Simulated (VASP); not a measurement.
# NF3 on the (0 0 1) face of WS2, part 3 of 5

Does NF3 stick to the (0 0 1) face of WS2, and does it stay whole? The molecule starts over a top site, tilted. The start is a cell from a database of measured crystal structures.

VASP 6.6.1, plane waves and PAW; the level of theory is named at each step.

So far. Step 2 (Surface relaxation): The run ended after 5 ionic steps, 0.059 eV below its first step, once the forces on the free atoms met EDIFFG = -0.03. Step 3 (Vacuum level and density of states): The vacuum levels are read from the flat parts of the potential; both faces agree, as the slab has next to no dipole.

## (4) The free molecule

This step: RPBE with D3(BJ); plane waves and PAW (F, N) (VASP 6.6.1).

System of this step: NF3. The cell holds 4 atoms: 3 F and 1 N. Its edges and angles: a = 13.000 Å, b = 13.500 Å, c = 14.000 Å, α = 90.0°, β = 90.0°, γ = 90.0°. Vacuum lies along a, b and c.

The adsorption energy needs the molecule on its own, relaxed in a large box with the same cutoff and functional.

Contents of INCAR:

```
SYSTEM = NF3
PREC = Normal
ENCUT = 400
EDIFF = 1E-05
NELM = 120
ISMEAR = 0
SIGMA = 0.01
LREAL = Auto
ALGO = Fast
GGA = RP
IVDW = 12
LORBIT = 11
LWAVE = .FALSE.
LCHARG = .FALSE.
NCORE = 4
IBRION = 2
NSW = 40
ISIF = 2
EDIFFG = -0.03
POTIM = 0.4
ISYM = 0
```

Contents of POSCAR:

```
NF3
1.0
   13.0000000000      0.0000000000      0.0000000000
    0.0000000000     13.5000000000      0.0000000000
    0.0000000000      0.0000000000     14.0000000000
F N
3 1
Direct
    0.5580367300      0.4423888700      0.5604785600
    0.4419632700      0.5576111300      0.5605857100
    0.5443523600      0.5415509000      0.4394142900
    0.4894065500      0.4901609300      0.5045928600
```

Contents of KPOINTS:

```
Automatic mesh
0
Gamma
1 1 1
0 0 0
```

PAW data sets: F and N (PBE family, release 64).

Launch:

```console
$ mpirun -np 4 vasp_gam
```

Log:

```text
[banner, memory and clock lines left out]
running    4 mpi-ranks, on    1 nodes
 distrk:  each k-point on    4 cores,    1 groups
 distr:  one band on    4 cores,    1 groups

 POSCAR found type information on POSCAR F N
 POSCAR found :  2 types and       4 ions
|                                                                             |
|               ----> ADVICE to this user running VASP <----                  |
|                                                                             |
|     You have a (more or less) 'small supercell' and for smaller cells       |
|     it is recommended to use the reciprocal-space projection scheme!        |
|     The real-space optimization is not efficient for small cells and it     |
|     is also less accurate ...                                               |
|     Therefore, set LREAL=.FALSE. in the INCAR file.                         |
|                                                                             |

 [... a notice as in an earlier step ...]

 LDA part: xc-table for (Slater+PW92), standard interpolation
 POSCAR, INCAR and KPOINTS ok, starting setup
 FFT: planning ... GRIDC
 FFT: planning ... GRID_SOFT
 FFT: planning ... GRID
 WAVECAR not read
 entering main loop
       N       E                     dE             d eps       ncg     rms          rms(c)
DAV:   1     0.265387361730E+03    0.26539E+03   -0.65773E+03    50   0.718E+02
DAV:   2     0.928972944686E+02   -0.17249E+03   -0.17202E+03    67   0.173E+02
DAV:   3    -0.296588914164E+01   -0.95863E+02   -0.95806E+02    51   0.919E+01
DAV:   4    -0.160708473533E+02   -0.13105E+02   -0.13104E+02    36   0.480E+01
DAV:   5    -0.162712517074E+02   -0.20040E+00   -0.20036E+00    52   0.646E+00    0.102E+01
RMM:   6    -0.146702223287E+02    0.16010E+01   -0.47427E+00    34   0.144E+01    0.518E+00
RMM:   7    -0.145292794483E+02    0.14094E+00   -0.79400E-01    34   0.651E+00    0.229E+00
RMM:   8    -0.145164153397E+02    0.12864E-01   -0.18366E-01    34   0.342E+00    0.356E-01
RMM:   9    -0.145172995755E+02   -0.88424E-03   -0.21958E-02    36   0.108E+00    0.172E-01
RMM:  10    -0.145180799446E+02   -0.78037E-03   -0.68672E-03    35   0.544E-01    0.989E-02
RMM:  11    -0.145180808315E+02   -0.88690E-06   -0.19374E-03    34   0.314E-01    0.429E-02
RMM:  12    -0.145182080364E+02   -0.12720E-03   -0.43195E-04    36   0.121E-01    0.124E-02
RMM:  13    -0.145182386602E+02   -0.30624E-04   -0.82637E-05    26   0.478E-02    0.776E-03
RMM:  14    -0.145183336583E+02   -0.94998E-04   -0.22107E-05    23   0.245E-02    0.341E-03
RMM:  15    -0.145183573251E+02   -0.23667E-04   -0.39060E-06    19   0.105E-02    0.338E-03
RMM:  16    -0.145184003529E+02   -0.43028E-04   -0.11476E-05    22   0.127E-02    0.139E-03
RMM:  17    -0.145184125791E+02   -0.12226E-04   -0.28429E-06    15   0.778E-03    0.858E-04
RMM:  18    -0.145184218105E+02   -0.92314E-05   -0.17487E-06    14   0.643E-03
   1 F= -.14691311E+02 E0= -.14691311E+02  d E =-.146913E+02
 curvature:   0.00 expect dE= 0.000E+00 dE for cont linesearch  0.000E+00
 trial: gam= 0.00000 g(F)=  0.188E+01 g(S)=  0.000E+00 ort = 0.000E+00 (trialstep = 0.100E+01)
 search vector abs. value=  0.188E+01
 bond charge predicted
       N       E                     dE             d eps       ncg     rms          rms(c)
DAV:   1    -0.142732666182E+02    0.24515E+00   -0.36593E+02    34   0.175E+02    0.760E+00
RMM:   2    -0.141640757137E+02    0.10919E+00   -0.10655E+01    34   0.275E+01    0.348E+00
RMM:   3    -0.142327144229E+02   -0.68639E-01   -0.12080E+00    34   0.982E+00    0.239E+00
RMM:   4    -0.142753264574E+02   -0.42612E-01   -0.23615E-01    36   0.419E+00    0.752E-01
RMM:   5    -0.142874745067E+02   -0.12148E-01   -0.71555E-02    34   0.204E+00    0.570E-01
RMM:   6    -0.142817766066E+02    0.56979E-02   -0.10404E-02    34   0.842E-01    0.185E-01
RMM:   7    -0.142831627513E+02   -0.13861E-02   -0.29082E-03    36   0.362E-01    0.753E-02
RMM:   8    -0.142843188316E+02   -0.11561E-02   -0.54612E-04    36   0.148E-01    0.506E-02
RMM:   9    -0.142858054593E+02   -0.14866E-02   -0.46696E-04    34   0.158E-01    0.342E-02
RMM:  10    -0.142864551056E+02   -0.64965E-03   -0.12591E-04    32   0.625E-02    0.406E-02
RMM:  11    -0.142869833354E+02   -0.52823E-03   -0.16015E-04    31   0.750E-02    0.136E-02
RMM:  12    -0.142871385131E+02   -0.15518E-03   -0.53430E-05    27   0.369E-02    0.417E-03
RMM:  13    -0.142872656630E+02   -0.12715E-03   -0.11726E-05    21   0.185E-02    0.444E-03
RMM:  14    -0.142873201221E+02   -0.54459E-04   -0.35992E-06    18   0.104E-02    0.174E-03
RMM:  15    -0.142873547191E+02   -0.34597E-04   -0.19955E-06    16   0.788E-03    0.109E-03
RMM:  16    -0.142873647602E+02   -0.10041E-04   -0.10312E-06    18   0.659E-03    0.137E-03
RMM:  17    -0.142873730339E+02   -0.82737E-05   -0.11183E-07     9   0.385E-03
   2 F= -.14453054E+02 E0= -.14453054E+02  d E =0.238257E+00
[...]
3 F= -.15065906E+02 E0= -.15065906E+02  d E =-.374595E+00
[...]
4 F= -.15065784E+02 E0= -.15065784E+02  d E =-.374473E+00
[...]
5 F= -.15068683E+02 E0= -.15068683E+02  d E =-.289902E-02
[...]
6 F= -.15068771E+02 E0= -.15068771E+02  d E =-.298639E-02
[...]
7 F= -.15068778E+02 E0= -.15068778E+02  d E =-.745867E-05
 trial-energy change:   -0.000007  1 .order    0.000017   -0.001026    0.001059
 step:   0.4544(harm=  0.4544)  dis= 0.00141  next Energy=   -15.069023 (dE=-0.253E-03)
 bond charge predicted
       N       E                     dE             d eps       ncg     rms          rms(c)
DAV:   1    -0.148983675111E+02   -0.37634E-03   -0.52445E-02    34   0.216E+00    0.816E-02
RMM:   2    -0.148983459587E+02    0.21552E-04   -0.94090E-04    34   0.285E-01    0.409E-02
RMM:   3    -0.148983605951E+02   -0.14636E-04   -0.96976E-05    33   0.928E-02    0.174E-02
RMM:   4    -0.148983729821E+02   -0.12387E-04   -0.20928E-05    23   0.392E-02    0.629E-03
RMM:   5    -0.148983748410E+02   -0.18588E-05   -0.28093E-06    21   0.142E-02
   8 F= -.15069055E+02 E0= -.15069055E+02  d E =-.284354E-03
 curvature:  -0.23 expect dE=-0.938E-06 dE for cont linesearch -0.956E-07
 trial: gam=-0.01619 g(F)=  0.411E-05 g(S)=  0.000E+00 ort = 0.216E-04 (trialstep = 0.830E+00)
 search vector abs. value=  0.370E-05
 reached required accuracy - stopping structural energy minimisation
```

Run time: 33 s. Hardware: 4 MPI ranks of Intel Xeon 6975P-C (Granite Rapids), shared host; peak memory 1.1 GiB.

OUTCAR, selected parts (step 4):

```text
 Found      1 irreducible k-points:

   k-points           NKPTS =      1   k-points in BZ     NKDIM =      1   number of bands    NBANDS=     17

   dimension x,y,z NGX =    64 NGY =   70 NGZ =   70
   dimension x,y,z NGXF=   128 NGYF=  140 NGZF=  140

   ENCUT  =  400.0 eV  29.40 Ry    5.42 a.u.  21.20 22.02 22.83*2*pi/ulx,y,z

   NELECT =      26.0000    total number of electrons

 Edisp (eV)   -0.17078

 E-fermi :  -8.7052

 k-point     1 :       0.0000    0.0000    0.0000
  band No.  band energies     occupation
    ...
      9     -11.5366      2.00000
     10     -10.5255      2.00000
     11     -10.5240      2.00000
     12     -10.1281      2.00000
     13      -8.8061      2.00000
     14      -2.3160      0.00000
     15      -1.9687      0.00000
     16      -1.9652      0.00000
     17      -0.2829      0.00000

 Edisp (eV)   -0.17068

  Total      -3.76835    -3.81612    -3.65873    -0.21332    -0.14952    -0.14998
  in kB      -2.45729    -2.48844    -2.38581    -0.13910    -0.09750    -0.09780
  external pressure =       -2.44 kB  Pullay stress =        0.00 kB

  energy-cutoff  :      400.00
  volume of cell :     2457.00
      direct lattice vectors                 reciprocal lattice vectors
    13.000000000  0.000000000  0.000000000     0.076923077  0.000000000  0.000000000
     0.000000000 13.500000000  0.000000000     0.000000000  0.074074074  0.000000000
     0.000000000  0.000000000 14.000000000     0.000000000  0.000000000  0.071428571

 POSITION                                       TOTAL-FORCE (eV/Angst)
 -----------------------------------------------------------------------------------
      7.28373      5.97652      7.86880         0.002183      0.002314      0.001110
      5.74998      7.55651      7.86994        -0.006769     -0.002972     -0.004467
      7.10283      7.33619      6.14755         0.001078      0.000555      0.002403
      6.30232      6.55889      7.02471         0.003507      0.000103      0.000953
 -----------------------------------------------------------------------------------
    total drift:                                0.006096     -0.002253     -0.009745

  FREE ENERGIE OF THE ION-ELECTRON SYSTEM (eV)
  ---------------------------------------------------
  free  energy   TOTEN  =       -15.0690552016 eV

  energy  without entropy=      -15.0690552016  energy(sigma->0) =      -15.06905520

 total charge
# of ion       s       p       d       tot
------------------------------------------
    1        1.802   4.273   0.000   6.075
    2        1.802   4.273   0.000   6.075
    3        1.802   4.273   0.000   6.075
    4        1.370   2.010   0.000   3.380
--------------------------------------------------
tot          6.777  14.829   0.000  21.606

[... 1 part as in an earlier step ...]

[... 3 further parts left out ...]
```

CONTCAR:

```
NF3
   1.00000000000000
    13.0000000000000000    0.0000000000000000    0.0000000000000000
     0.0000000000000000   13.5000000000000000    0.0000000000000000
     0.0000000000000000    0.0000000000000000   14.0000000000000000
  F               N
     3     1
Direct
     0.5602869248114787    0.4427048801511284    0.5620570099000439
     0.4423065100037373    0.5597411762917976    0.5621389071857629
     0.5463718596613033    0.5434217965498822    0.4391106478531857
     0.4847936155234768    0.4858439770071906    0.5017648550610098
```

Relaxation path:

```csv
step,energy less that of the first step (eV),largest force (eV/Å)
1,0.0000,5.4273
2,0.2383,5.5476
3,-0.3746,0.2077
4,-0.3745,0.2341
5,-0.3774,0.0979
6,-0.3775,0.1264
7,-0.3775,0.1311
8,-0.3777,0.0086
```

The atoms that moved most (Å):

```csv
atom,dx,dy,dz,length
N4,-0.060,-0.058,-0.040,0.093
F1,0.029,0.004,0.022,0.037
F3,0.026,0.025,-0.004,0.037
F2,0.004,0.029,0.022,0.036
```

The relaxed structure:

```cif
data_structure
_symmetry_space_group_name_H-M 'P 1'
_symmetry_Int_Tables_number 1
_cell_length_a 13.0000
_cell_length_b 13.5000
_cell_length_c 14.0000
_cell_angle_alpha 90.000
_cell_angle_beta 90.000
_cell_angle_gamma 90.000
_cell_volume 2457.00
loop_
_atom_site_label
_atom_site_type_symbol
_atom_site_fract_x
_atom_site_fract_y
_atom_site_fract_z
_atom_site_occupancy
F1 F 0.56029 0.44270 0.56206 1
F2 F 0.44231 0.55974 0.56214 1
F3 F 0.54637 0.54342 0.43911 1
N4 N 0.48479 0.48584 0.50176 1
```

This step gave:

* electronic cycles: 71
* electrons: 26
* free energy (TOTEN): -15.07 eV
* gap between the highest filled and lowest empty level: 6.490 eV

The run ended after 8 ionic steps, 0.378 eV below its first step, once the forces on the free atoms met EDIFFG = -0.03.

Energy at zero smearing: -15.06906 eV.

(Continued in part 4 of 5.)

[Lines on the potential files, build, host, timing and source positions are cut from VASP's logs without a mark.]

[Logs are printed without paths, hosts, clocks, repeated set-up lines and the standing remarks that a program may print on its own settings, such as how far it seeks lower states.]

[Hosts, paths, dates, database ids (printed as entryN), source tags and the programs' standing remarks are cut or masked in the printed files.]

[Runs that stopped without an error message from VASP are left out.]

[In band tables of VASP the shares of atoms and orbitals are scaled to a sum of 1 inside the atoms' spheres.]
